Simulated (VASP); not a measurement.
# SrFeO3 (Pm-3m) in VASP: single point with PBEsol+U

Aim: the single point of SrFeO3 with PBEsol+U.

Everything below comes from runs of VASP 6.6.1. Logs are shortened: lines on timing, memory, paths and dates and some standing lists are left out, and cuts for length are marked.

## 1. The structure

It takes space group Pm-3m (No. 221, cubic). The conventional cell has a = 3.831 Å, b = 3.831 Å, c = 3.831 Å, α = 90.00°, β = 90.00°, γ = 90.00°. Sr (site symmetry m-3m) has 12 O at 2.71 Å as nearest neighbours. Fe (site symmetry m-3m) is surrounded by 6 O at 1.92 Å. Around O (site symmetry 4/mmm) lie 2 Fe at 1.92 Å.

The cell is a database's computed one.

## 2. Single point, PBEsol+U, collinear spin, typed start

INCAR

```
  PREC = Accurate
  ENCUT = 520
  EDIFF = 1E-7
  ISMEAR = 1
  SIGMA = 0.15
  LREAL = False
  LASPH = True
  NELM = 150
  ALGO = Normal
  ISIF = 2
  LWAVE = False
  LCHARG = True
  ISPIN = 2
  MAGMOM = 0 3.5 0 0 0
  LORBIT = 11
  LMAXMIX = 4
  LDAU = True
  LDAUTYPE = 1
  LDAUL = -1 2 -1
  LDAUU = 0 4.4 0
  LDAUJ = 0 0.9 0
  LDAUPRINT = 1
  GGA = PS
  LELF = True
  LVHAR = True
  NBANDS = 30
```

KPOINTS

```
regular mesh
0
Gamma
  5 5 5
```

POSCAR

```
SrFeO3
1.0
    3.8308205703      0.0000000000      0.0000000000
    0.0000000000      3.8308205703      0.0000000000
    0.0000000000      0.0000000000      3.8308205703
Sr Fe O
1 1 3
Direct
    0.0000000000      0.0000000000      0.0000000000
    0.5000000000      0.5000000000      0.5000000000
    0.0000000000      0.5000000000      0.5000000000
    0.5000000000      0.0000000000      0.5000000000
    0.5000000000      0.5000000000      0.0000000000
```

Potentials or basis: VASP PAW PBE potentials, release 64 (Sr_sv, Fe, O).

Command:

```console
cat potpaw_PBE.64/Sr_sv/POTCAR potpaw_PBE.64/Fe/POTCAR potpaw_PBE.64/O/POTCAR > POTCAR
mpirun -np 1 vasp_std > vasp.out
```

OUTCAR:

```text
PREC = Accurate
   ENCUT = 520
   EDIFF = 1E-7
   ISMEAR = 1
   LREAL = False
   LASPH = True
   NELM = 150
   ISIF = 2
   ISPIN = 2
   LORBIT = 11
   GGA = PS

 ion  position               nearest neighbor table
   1  0.000  0.000  0.000-   3 2.71   4 2.71   5 2.71   3 2.71   4 2.71   3 2.71   5 2.71   3 2.71
                             4 2.71   5 2.71   4 2.71   5 2.71   2 3.32   2 3.32   2 3.32   2 3.32
   2  0.500  0.500  0.500-   3 1.92   4 1.92   5 1.92   5 1.92   4 1.92   3 1.92   1 3.32   1 3.32
                             1 3.32   1 3.32   1 3.32   1 3.32   1 3.32   1 3.32
   3  0.000  0.500  0.500-   2 1.92   2 1.92   1 2.71   1 2.71   1 2.71   1 2.71
   4  0.500  0.000  0.500-   2 1.92   2 1.92   1 2.71   1 2.71   1 2.71   1 2.71
   5  0.500  0.500  0.000-   2 1.92   2 1.92   1 2.71   1 2.71   1 2.71   1 2.71

  LATTYP: Found a simple cubic cell.
 ALAT       =     3.8308205703

  Lattice vectors:

 A1 = (   3.8308205703,   0.0000000000,   0.0000000000)
 A2 = (   0.0000000000,   3.8308205703,   0.0000000000)
 A3 = (   0.0000000000,   0.0000000000,   3.8308205703)

Analysis of symmetry for initial positions (statically):
=====================================================================
 Subroutine PRICEL returns:
 Original cell was already a primitive cell.

 Routine SETGRP: Setting up the symmetry group for a
 simple cubic supercell.

 Subroutine GETGRP returns: Found 48 space group operations
 (whereof 48 operations were pure point group operations)
 out of a pool of 48 trial point group operations.

The static configuration has the point symmetry O_h .

Analysis of symmetry for dynamics (positions and initial velocities):
=====================================================================
 Subroutine PRICEL returns:
 Original cell was already a primitive cell.

 Routine SETGRP: Setting up the symmetry group for a
 simple cubic supercell.

 Subroutine GETGRP returns: Found 48 space group operations
 (whereof 48 operations were pure point group operations)
 out of a pool of 48 trial point group operations.

The dynamic configuration has the point symmetry O_h .

Analysis of structural, dynamic, and magnetic symmetry:
=====================================================================
 Subroutine PRICEL returns:
 Original cell was already a primitive cell.

 Routine SETGRP: Setting up the symmetry group for a
 simple cubic supercell.

 Subroutine GETGRP returns: Found 48 space group operations
 (whereof 48 operations were pure point group operations)
 out of a pool of 48 trial point group operations.
[... 165 lines left out ...]
  o =  0.9906  v =  0.0000  0.0542 -0.0000  0.9985  0.0000  0.0000  0.0000  0.0000  0.0000  0.0000      0.0000  0.0000  0.0000  0.0000  0.0000  0.0000  0.0000  0.0000  0.0000  0.0000

 number of electron      35.9999968 magnetization       3.9860856

 Free energy of the ion-electron system (eV)
  ---------------------------------------------------
  ext. energy  EPLUGINS =         0.00000000
  ---------------------------------------------------
  free energy    TOTEN  =       -34.38230075 eV

  energy without entropy =      -34.37813887  energy(sigma->0) =      -34.38091346

 E-fermi :   3.3347     XC(G=0): -11.7268

 val. band max:        3.3020720716   @ k =   0.2000   0.2000   0.2000
 cond. band min:       3.3477017842   @ k =   0.4000   0.4000   0.2000
 fundamental gap:      0.0456297126
 Fermi energy:         3.3346792196

 spin component 1

 k-point     1 :       0.0000    0.0000    0.0000
  band No.  band energies     occupation
      1     -29.0958      1.00000
      2     -15.0040      1.00000
      3     -13.6031      1.00000
      4     -13.6031      1.00000
      5     -11.1452      1.00000
      6     -11.1452      1.00000
[... 319 lines left out ...]
     29      18.1309      0.00000
     30      18.1309      0.00000
 Fermi energy:         3.3346792196

 spin component 2

 k-point     1 :       0.0000    0.0000    0.0000
  band No.  band energies     occupation
      1     -29.0886      1.00000
      2     -14.7949      1.00000
      3     -13.1905      1.00000
      4     -13.1905      1.00000
      5     -11.1336      1.00000
      6     -11.1336      1.00000
[... 319 lines left out ...]
     29      18.3607      0.00000
     30      18.3607      0.00000

------------------------ aborting loop because EDIFF is reached ----------------------------------------

  FORCE on cell =-STRESS in cart. coord.  units (eV):
  Direction    XX          YY          ZZ          XY          YZ          ZX
  --------------------------------------------------------------------------------------
  -------------------------------------------------------------------------------------
  Total       -0.2048771     -0.2048771     -0.2048771      0.0000000      0.0000000      0.0000000
  in kB       -5.8388675     -5.8388675     -5.8388675      0.0000000      0.0000000      0.0000000
  external PRESSURE =      -5.8388675 kB  Pullay stress =       0.0000000 kB

 VOLUME and BASIS-vectors are now :
 -----------------------------------------------------------------------------
  energy-cutoff  :      520.00
  volume of cell :       56.22
      direct lattice vectors                 reciprocal lattice vectors
     3.830820570  0.000000000  0.000000000     0.261040678  0.000000000  0.000000000
     0.000000000  3.830820570  0.000000000     0.000000000  0.261040678  0.000000000
     0.000000000  0.000000000  3.830820570     0.000000000  0.000000000  0.261040678

 POSITION                                       TOTAL-FORCE (eV/Angst)
 -----------------------------------------------------------------------------------
      0.00000      0.00000      0.00000         0.000000      0.000000      0.000000
      1.91541      1.91541      1.91541         0.000000      0.000000      0.000000
      0.00000      1.91541      1.91541         0.000000      0.000000      0.000000
      1.91541      0.00000      1.91541         0.000000      0.000000      0.000000
      1.91541      1.91541      0.00000         0.000000      0.000000      0.000000
 -----------------------------------------------------------------------------------
    total drift:                                0.000000      0.000000      0.000000

  FREE ENERGIE OF THE ION-ELECTRON SYSTEM (eV)
  ---------------------------------------------------
  free  energy   TOTEN  =       -34.3823007487 eV

  energy  without entropy=      -34.3781388750  energy(sigma->0) =      -34.38091346

 total charge

# of ion       s       p       d       tot
------------------------------------------
    1        2.000   5.769   0.222   7.990
    2        0.446   0.724   5.942   7.112
    3        1.563   3.425   0.000   4.987
    4        1.563   3.425   0.000   4.987
    5        1.563   3.425   0.000   4.987
--------------------------------------------------
tot          7.133  16.767   6.164  30.064

 magnetization (x)

# of ion       s       p       d       tot
------------------------------------------
    1        0.001   0.003   0.005   0.009
    2        0.025   0.026   3.565   3.616
    3        0.011   0.074   0.000   0.086
    4        0.011   0.074   0.000   0.086
    5        0.011   0.074   0.000   0.086
--------------------------------------------------
tot          0.060   0.252   3.570   3.881
```

OSZICAR:

```text
N       E                     dE             d eps       ncg     rms          rms(c)
DAV:   1     0.301255126202E+03    0.30126E+03   -0.17393E+04  1200   0.128E+03
DAV:   2    -0.166027668550E+02   -0.31786E+03   -0.28996E+03  1282   0.334E+02
[... 12 lines left out ...]
DAV:  15    -0.343821967329E+02   -0.12377E-03   -0.95596E-04  1782   0.363E-01    0.188E-01
DAV:  16    -0.343822742798E+02   -0.77547E-04   -0.17669E-04  1646   0.157E-01    0.608E-02
DAV:  17    -0.343822987346E+02   -0.24455E-04   -0.23235E-05  1548   0.372E-02    0.549E-02
DAV:  18    -0.343823014782E+02   -0.27436E-05   -0.43256E-06  1530   0.191E-02    0.149E-02
DAV:  19    -0.343823009792E+02    0.49900E-06   -0.16903E-06  1488   0.224E-02    0.794E-03
DAV:  20    -0.343823007812E+02    0.19805E-06   -0.48946E-07  1260   0.120E-02    0.245E-03
DAV:  21    -0.343823007487E+02    0.32489E-07   -0.78409E-08   936   0.207E-03
   1 F= -.34382301E+02 E0= -.34380913E+02  d E =-.416187E-02  mag=     3.9862
```

stdout:

```text
POSCAR found type information on POSCAR SrFeO
 POSCAR found :  3 types and       5 ions
 scaLAPACK will be used
 -----------------------------------------------------------------------------
|                                                                             |
|                                                                             |
|     You enforced a specific xc type in the INCAR file but a different       |
|     I HOPE YOU KNOW WHAT YOU ARE DOING!                                     |
|                                                                             |
 -----------------------------------------------------------------------------

 LDA part: xc-table for (Slater+PW92), standard interpolation
 POSCAR, INCAR and KPOINTS ok, starting setup
 FFT: planning ... GRIDC
 FFT: planning ... GRID_SOFT
 FFT: planning ... GRID
 WAVECAR not read
 entering main loop
```

Run time: 70 s. Hardware: 1 thread of Intel Xeon Platinum 8259CL at 2.50GHz (Skylake/Cascade Lake), shared host; peak memory 0.19 GiB.

Results:

```yaml
Free_energy: -34.3823 eV
Pressure: -0.6 GPa
Band_gap_on_the_k_mesh: none (metal or under the smearing width)
Net_moment: 3.99 μB per cell
Site_moments: Sr +0.01; Fe +3.62; O +0.09 μB
Valence_electrons_inside_the_program's_atomic_spheres: Sr 7.99; Fe 7.11; O 4.99
```

Eigenvalues of the final occupation matrices:
```tsv
site	spin	trace	eigenvalues
site 2 d	1	4.77	0.90 0.90 0.99 0.99 0.99
site 2 d	2	1.20	0.17 0.17 0.17 0.35 0.35
```

Caveat: the PAW data sets were made with another functional, which shifts forces and pressure a little; a cell with one magnetic atom can't hold antiferromagnetic order, which such compounds often take. The state reached can hang on the start; a lower one may exist.
